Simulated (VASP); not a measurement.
Here is the system:

```yaml
crystal:
  lattice:
    - [0.00000, 2.86715, 2.86715]
    - [2.86715, 0.00000, 2.86715]
    - [2.86715, 2.86715, 0.00000]
  atoms:
    - { symbol: Zn, position: [0.00000, 0.00000, 0.00000] }
    - { symbol: Se, position: [0.25000, 0.25000, 0.25000] }
```

These are PBE GGA, VASP's PBE PAW potentials (set 64) (plane waves; VASP) values and carry that method's errors. Numerical set-up: 530 eV cut-off, 7×7×7 Γ-centred mesh, Gaussian smearing of 0.050 eV, potentials Zn Se.

Q: Give the elastic stiffness tensor with the ions relaxed (GPa, in the frame of the cell).

A: 
```json
[
 {"": "xx", "xx": "80.1", "yy": "45.7", "zz": "45.7", "yz": "0.0", "xz": "0.0", "xy": "0.0"},
 {"": "yy", "xx": "45.7", "yy": "80.1", "zz": "45.7", "yz": "0.0", "xz": "0.0", "xy": "0.0"},
 {"": "zz", "xx": "45.7", "yy": "45.7", "zz": "80.1", "yz": "0.0", "xz": "0.0", "xy": "0.0"},
 {"": "yz", "xx": "0.0", "yy": "0.0", "zz": "0.0", "yz": "37.1", "xz": "0.0", "xy": "0.0"},
 {"": "xz", "xx": "0.0", "yy": "0.0", "zz": "0.0", "yz": "0.0", "xz": "37.1", "xy": "0.0"},
 {"": "xy", "xx": "0.0", "yy": "0.0", "zz": "0.0", "yz": "0.0", "xz": "0.0", "xy": "37.1"}
]
```

Q: What does the run give for the Hill bulk modulus, Hill shear modulus, Young's modulus, Poisson's ratio?

A: 
```yaml
hill_bulk_modulus: 572 kbar
hill_shear_modulus: 27.2 GPa
Young's modulus: 70.5 GPa
Poisson's ratio: 0.295
```

Measured: C11 85.9 GPa (computed value off by -6.8 %), C12 50.6 GPa (computed value off by -9.6 %), C44 40.6 GPa (computed value off by -8.7 %), as given by Oses et al., (2018), arXiv:1811.08464. The calculation is for a static lattice, while the measured C11, C12, C44 hold thermal and zero-point effects. These generally soften a lattice, so they don't explain why the computed values are too low.

The compound is ZnSe in the zinc blende structure. It was relaxed first.
